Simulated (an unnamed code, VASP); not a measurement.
# SnS2 (Berndtite-2T): VASP beside the unnamed code, part 2 of 2

One calculation is typed for both programs; each brings its own data sets. How far apart do they land? The cell is taken from a series of runs on this material, whose earlier steps may have relaxed, scaled, displaced or heated it; both programs get it as it stands.

VASP 6.6.1 and the unnamed code.

So far: Set-up; VASP: zone-centre phonons, PBE with D3(BJ).

## Step 3: unnamed code: zone-centre phonons, PBE with D3(BJ)

Level of this step: the unnamed code beside VASP: Kohn-Sham DFT, plane waves, PBE with D3(BJ) (unnamed code).

The unnamed code runs on its PAW soft_1 files.

The same cell, functional and mesh now go to the unnamed code, which takes its cutoff from its data sets.

input.yaml reads:

```yaml
crystal:
  lattice:
    - [3.6666489631, 0.0, 0.0]
    - [-1.8333244816, 3.1754111488, 0.0]
    - [0.0, 0.0, 5.8647153509]
  atoms:
    - { symbol: S, position: [0.3333333367, 0.6666666633, 0.2524877838] }
    - { symbol: S, position: [0.6666666633, 0.3333333367, 0.7475122162] }
    - { symbol: Sn, position: [0.0, 0.0, 0.0] }
kpoints:
  mp_grid: { grid: [12, 12, 8] }
hamiltonian:
  xc: pbe
  dispersion: d3bj
  pseudopotentials: { kind: paw, paw: { folder: soft_1 } }
scf:
  occupations: { method: fixed }
output:
  eigenvalues: true
phonons:
  method: dfpt
  dielectric: true
  rigid_motions: translations
```

Command:

```
$ dft run input.yaml --threads 4 --pin off --max-ram 10240MiB --backend cpu --events-out ev --progress --plain --runs-dir out
```

Numbers of over 12 decimals in the logs are rounded to 6 here.

The program printed:

```text
Engine: dft, aarch64-unknown-linux-gnu
Pseudopotentials: kind: paw
Pseudopotential: S, paw, valence charge 6, recommended cutoff 420 eV (normal), soft_1/S.paw
Pseudopotential: Sn, paw, valence charge 14, recommended cutoff 420 eV (normal), soft_1/Sn.paw
Functional definition: PBE
  parameter kappa = 0.804
  parameter beta = 0.066725
  exchange = pbe_x(kappa = kappa, mu = beta*pi^2/3)
  correlation = pbe_c(beta = beta)
Crystal: 3 atoms, lattice volume = 68.284 Å³
Basis set: ecut = 420 eV, 1327 PW (Γ), exchange–correlation on 50×50×80 points (8 copies of the dense FFT grid, shifted against one another)
Bands: 17, of which v1, the nominal top of the filled ones, is band 13 counted from 1 (12 counted from 0)
Symmetry: 12 space group operations
k-points: 320 of 1152 (irreducible under 2 space group operations, time reversal used)
Non-local potential: S, projectors of the file, l = 0: 2, l = 1: 2, l = 2: 1
Non-local potential: Sn, projectors of the file, l = 0: 2, l = 1: 2, l = 2: 2, l = 3: 1
PAW form: soft (Blöchl's): semilocal exchange-correlation on the pseudo side does not see the compensation charge
PAW one-centre angular grid: S, 110 points (default); XC on 64 Gauss nodes
PAW one-centre angular grid: Sn, 590 points (default); XC on 64 Gauss nodes
Initial density: superposition of atomic densities (chi_scale 0.1, normalization cell, long waves kept (reshape's long-wave potential 0.08 eV rms))
Initial wavefunctions: pseudopotential atomic-orbital guess
Functional: x = pbe(κ = 0.804, μ = 0.219515), c = pbe(β = 0.066725)
SCF iter   1: F=—  HF=-7830.676710 eV  |F-HF|=—  |Δ(HF+E_count)|=         —  Δρ=3.20e-2  dr2=8.10e-1  ethr=3.10e-3  ⟨swp⟩=5.0  Hψ=26831  notcnv=0  defer=615
preconditioner: auto → Resta (q_TF=auto, 2.323 Å⁻¹)  ε∞=3.0  [insulator: Δε(μ)=1.466 eV  Ē_g=16.154 eV  n_scr=22 (ndim 8)  ℏωp=22.9 eV  f_vac=0.005  ε∞_Penn≈3.0]
SCF iter   2: F=—  HF=-7830.497028 eV  |F-HF|=—  |Δ(HF+E_count)|=   1.80e-1  Δρ=1.67e-2  dr2=1.83e-1  ethr=3.10e-3  ⟨swp⟩=2.0  Hψ=8491  notcnv=0  defer=565
SCF iter   3: F=—  HF=-7830.475019 eV  |F-HF|=—  |Δ(HF+E_count)|=   2.20e-2  Δρ=3.13e-3  dr2=5.34e-3  ethr=7.03e-4  ⟨swp⟩=2.0  Hψ=7713  notcnv=0  defer=634
SCF iter   4: F=—  HF=-7830.477244 eV  |F-HF|=—  |Δ(HF+E_count)|=   2.23e-3  Δρ=8.93e-4  dr2=1.03e-3  ethr=2.05e-5  ⟨swp⟩=3.6  Hψ=11259  notcnv=0  defer=635
SCF iter   5: F=—  HF=-7830.476965 eV  |F-HF|=—  |Δ(HF+E_count)|=   2.80e-4  Δρ=2.69e-4  dr2=8.49e-5  ethr=3.98e-6  ⟨swp⟩=2.7  Hψ=10017  notcnv=0  defer=635
SCF iter   6: F=—  HF=-7830.477037 eV  |F-HF|=—  |Δ(HF+E_count)|=   7.24e-5  Δρ=1.49e-4  dr2=3.61e-5  ethr=3.27e-7  ⟨swp⟩=2.5  Hψ=9367  notcnv=0  defer=633
SCF iter   7: F=—  HF=-7830.477029 eV  |F-HF|=—  |Δ(HF+E_count)|=   8.09e-6  Δρ=5.15e-5  dr2=2.46e-6  ethr=1.39e-7  ⟨swp⟩=2.0  Hψ=6947  notcnv=0  defer=202
SCF iter   8: F=—  HF=-7830.477029 eV  |F-HF|=—  |Δ(HF+E_count)|=   4.54e-7  Δρ=8.02e-6  dr2=5.61e-8  ethr=9.48e-9  ⟨swp⟩=3.0  Hψ=10622  notcnv=0  defer=16
SCF iter   9: F=—  HF=-7830.477029 eV  |F-HF|=—  |Δ(HF+E_count)|=   9.74e-8  Δρ=1.94e-6  dr2=3.68e-9  ethr=2.16e-10  ⟨swp⟩=2.3  Hψ=8554  notcnv=0  defer=16
SCF iter  10: F=—  HF=-7830.477029 eV  |F-HF|=—  |Δ(HF+E_count)|=   6.80e-9  Δρ=3.38e-7  dr2=1.06e-10  ethr=1.42e-11  ⟨swp⟩=2.7  Hψ=10544  notcnv=0  defer=17
SCF iter  11: F=-7830.477029 eV  HF=-7830.477029 eV  |F-HF|=9.09e-13  |Δ(HF+E_count)|=  1.60e-10  Δρ=5.74e-8  dr2=2.51e-12  ethr=1.00e-12  ⟨swp⟩=10.3  Hψ=39082  notcnv=0
SCF 1 converged in 11 iterations: F = -7830.477029 eV  dr2 = 2.51e-12
  greatest PAW one-centre occupation: 0.993 electrons in one spin orbital (limit 2), on the Sn atom at site 2 (counted from 0), in its partial waves of l = 2
DFPT response loops at Γ: preconditioner auto → Resta (q_TF=auto, 2.323 Å⁻¹)  ε∞=6.7 (no band partly filled); β = 1.00, the filter's whole step (`scf.mixing.beta` (0.50) is not read by the response loops at its default; to damp them type it under 1.00, their step now; it binds the ground state too); Broyden in place of MSR1
── the response to a field inside a basis, on 12×12×8 k-points: an SCF that follows is theirs, and a resumed run solves both again ──
Bands: 14, of which v1, the nominal top of the filled ones, is band 13 counted from 1 (12 counted from 0)
k-points: 312 of 1152 (irreducible under 4 space group operations)
Initial density: handed on by an earlier stage of this run
Initial wavefunctions: pseudopotential atomic-orbital guess (no wavefunctions were taken with the density)
Eigensolver: Dense (312 Hₖ)
SCF iter   1: F=—  HF=-7830.467717 eV  |F-HF|=—  |Δ(HF+E_count)|=         —  Δρ=1.05e-4  dr2=1.30e-6  ethr=1.00e-1
preconditioner: auto → Resta (q_TF=auto, 2.323 Å⁻¹)  ε∞=3.9  [insulator: Δε(μ)=1.312 eV  Ē_g=13.385 eV  n_scr=22 (ndim 8)  ℏωp=22.9 eV  f_vac=0.022  ε∞_Penn≈3.9]
SCF iter   2: F=—  HF=-7830.467721 eV  |F-HF|=—  |Δ(HF+E_count)|=   3.45e-6  Δρ=5.60e-5  dr2=4.16e-7  ethr=5.01e-9
SCF iter   3: F=-7830.467722 eV  HF=-7830.467722 eV  |F-HF|=7.88e-9  |Δ(HF+E_count)|=   1.42e-6  Δρ=6.49e-6  dr2=1.66e-8  ethr=1.60e-9
SCF 1 converged in 3 iterations: F = -7830.467722 eV  dr2 = 1.66e-8
DFPT response loops at Γ: preconditioner auto → Resta (q_TF=auto, 2.323 Å⁻¹)  ε∞=6.8 (no band partly filled); β = 1.00, the filter's whole step (`scf.mixing.beta` (0.50) is not read by the response loops at its default; to damp them type it under 1.00, their step now; it binds the ground state too); Broyden in place of MSR1
SCF converged after 11 iterations
Free energy (F): -7830.477029 eV
Harris-Foulkes:  -7830.477029 eV  (|F-HF|=9.09e-13)
Internal energy: -7830.477029 eV  (E = F + TS)
E sigma→0 (E₀):  -7830.477029 eV
Fermi energy:    6.542173 eV
--- Per-component energies (eV) ---
  E_band       = -119.108118
  E_kinetic    = 379.132201
  E_local      = -1735.877964  (includes V_loc(G=0)·N_el)
  E_nonlocal   = 214.444776
  E_hartree    = 806.951729
  E_xc         = -302.440527
  E_vxc        = -244.247331  (∫ρ·V_xc dr)
  E_paw        = -5589.100717  (= ΣΔE_a)
  E_vpaw       = -346.463503  (= ΣTr[D̂ρ^β])
  E_aug_tail   = 0.000295  (compensation charges beyond the density's cutoff)
  E_ewald      = -1602.611405
  E_disp       = -0.975416  (pairwise vdW)
  E_smearing   = -0.000000  (= −TS)
  E_closure    = 0.000000  (closes the sum)
  Σ components = -7830.477029   (vs F -7830.477029, Δ=0.00e0)
--- Band table (eV; the first three rows and the last of 320) ---
  k-point 0: bands = [... 9 lower, 5.8629, 6.1147, 6.1147, 6.5331, 8.3115, 10.1185, 11.8902, 11.8902]
  k-point 1: bands = [... 9 lower, 5.8427, 6.1426, 6.1426, 6.1873, 8.5766, 10.1308, 11.8477, 11.8477]
  k-point 2: bands = [... 9 lower, 5.8053, 5.8053, 6.1990, 6.1990, 9.0321, 10.1585, 11.7487, 11.7487]
  k-point 319: bands = [... 9 lower, 2.9827, 3.7779, 5.9049, 6.0875, 9.2446, 11.7024, 12.3379, 13.1967]
--- Phonons (Γ-DFPT): 4 representative perturbations + reference, on 320 of 1152 k-points (Σ response iterations 12) ---
  k mesh reduced under 2 symmetry operations, with k and −k counted as one. Each operation leaves every solved perturbation unchanged. A smaller set is not considered because the run solves the response to a homogeneous field
  ASR residual: 7.137e-5 → 0.000e0 eV/Å²; symmetrization residual: 4.062e-6 eV/Å²
  pairwise dispersion correction: d3bj (s6 = 1.0, s8 = 0.7875, a1 = 0.4289, a2_bohr = 4.4407), with the weights of each atom's references fixed at the reference crystal's, and the forces and stress that the weights' published response gives there kept as a pressure on the atom's counted neighbours (hamiltonian.dispersion)
  ASR residual per site (eV/Å²): 5.03e-5 5.03e-5 7.14e-5
  Γ frequencies (cm⁻¹): 0.00 0.00 0.00 201.22 201.22 204.86 204.86 306.61 334.28
  ε∞ (high-frequency dielectric tensor):
        8.661524    -0.000000    -0.000000
       -0.000000     8.661524    -0.000000
       -0.000000    -0.000000     6.466180
  ε⁰ (static dielectric tensor: ions relaxed, cell fixed):
       19.064569    -0.000000    -0.000000
       -0.000000    19.064569    -0.000000
       -0.000000    -0.000000     7.017163
  ε⁰ − ε∞ (ionic part):
       10.403045    -0.000000    -0.000000
       -0.000000    10.403045    -0.000000
       -0.000000    -0.000000     0.550983
  softest optical mode at Γ: 201.22 cm⁻¹; the repairs (sum rule, projections) moved no ω² at Γ by more than (0.86 cm⁻¹)²
  Born effective charges Z* (e; rows j = field, columns β = displacement):
    site 0:
        -2.46651    0.00000    0.00000
         0.00000   -2.46651    0.00000
         0.00000    0.00000   -0.94302
    site 1:
        -2.46651    0.00000    0.00000
         0.00000   -2.46651    0.00000
         0.00000    0.00000   -0.94302
    site 2:
         4.93303   -0.00000   -0.00000
        -0.00000    4.93303   -0.00000
        -0.00000   -0.00000    1.88603
  Z* charge neutrality: 9.498e-4 e pre-enforcement
  solved inside a basis spanned on kpoints, on 12×12×8 k-points, its susceptibility summed on 20×20×12: ε∞ is read to err by 2.9e-2, Z* by 2.0e-2 e (field_mesh: kpoints solves on kpoints); Z* is corrected for what the basis lacks
  optical modes at Γ without the LO–TO term, one row a degenerate level:
      ω (cm⁻¹)  modes    IR ((D/Å)²/amu)
        201.22      2            26.9703
        204.86      2             0.0000
        306.61      1             0.0000
        334.28      1             1.9712
  optical modes at Γ + LO–TO along q̂ = [1.0000, 0.0000, 0.0000]:
      ω (cm⁻¹)  modes    IR ((D/Å)²/amu)
        201.22      1            13.4851
        204.86      2             0.0000
[...]
optical modes at Γ + LO–TO along q̂ = [0.0000, 1.0000, 0.0000]:
      ω (cm⁻¹)  modes    IR ((D/Å)²/amu)
[...]
204.86      2             0.0000
        298.53      1            13.4851
        306.61      1             0.0000
        334.28      1             1.9712
  optical modes at Γ + LO–TO along q̂ = [0.0000, 0.0000, 1.0000]:
      ω (cm⁻¹)  modes    IR ((D/Å)²/amu)
        201.22      2            26.9703
        204.86      2             0.0000
        306.61      1             0.0000
        348.24      1             1.9712
```

Wall time 2.1 min (4 threads of Arm Neoverse V2, shared host); peak memory 1.6 GiB.

Reading the cycles: dr2 is the Hartree energy of the density residual (eV), the measure of convergence; HF is the Harris–Foulkes estimate of the energy, which meets the free energy F at convergence.

## Step 4: Side by side

Known differences besides the potentials themselves: fixed occupations in the unnamed code, narrow Gaussian smearing in VASP; the cutoff is 420 eV in the unnamed code and 500 eV in VASP; the unnamed code takes the dispersion share of the force constants at frozen C6 weights, VASP differentiates the full forces; VASP uses finite displacements, the unnamed code perturbation theory. Total energies have different zeros and are not compared.

Both answers:

```
                  quantity  unnamed  VASP  difference
optical mode 1 to 2 (cm⁻¹)   201.2  199.9     +0.64 %
optical mode 3 to 4 (cm⁻¹)   204.9  203.7     +0.54 %
     optical mode 5 (cm⁻¹)   306.6  306.7     -0.04 %
     optical mode 6 (cm⁻¹)   334.3  334.7     -0.11 %
```

Modes are paired by rising frequency, not by their patterns, so a pair may set unlike modes beside each other; they are those without the splitting of longitudinal modes.

## Step 5: What came out

```json
{"r.m.s. difference of the optical zone-centre modes, each program's sorted by frequency (zone-centre phonons, PBE with D3(BJ))": "1.00 cm⁻¹", "difference in optical mode 1 to 2 (zone-centre phonons, PBE with D3(BJ))": "+0.6 %"}
```

**Reading.** The r.m.s. difference of the optical zone-centre modes, each program's sorted by frequency is 1.00 cm⁻¹ (zone-centre phonons, PBE with D3(BJ)). Among the rows given in per cent, the largest difference of the zone-centre phonons, PBE with D3(BJ) pair is in optical mode 1 to 2, +0.6 %. How closely two codes agree says nothing of how well the functional describes the real material.

[Lines on the potential files, build, host, timing and source positions are cut from VASP's logs without a mark.]

[Logs are printed without paths, hosts, clocks, repeated set-up lines and the standing remarks that a program may print on its own settings, such as how far it seeks lower states.]

[Hosts, paths, dates, database ids (printed as entryN), source tags and the programs' standing remarks are cut or masked in the printed files.]

[VASP runs that did not converge can be left out without a line of their own.]
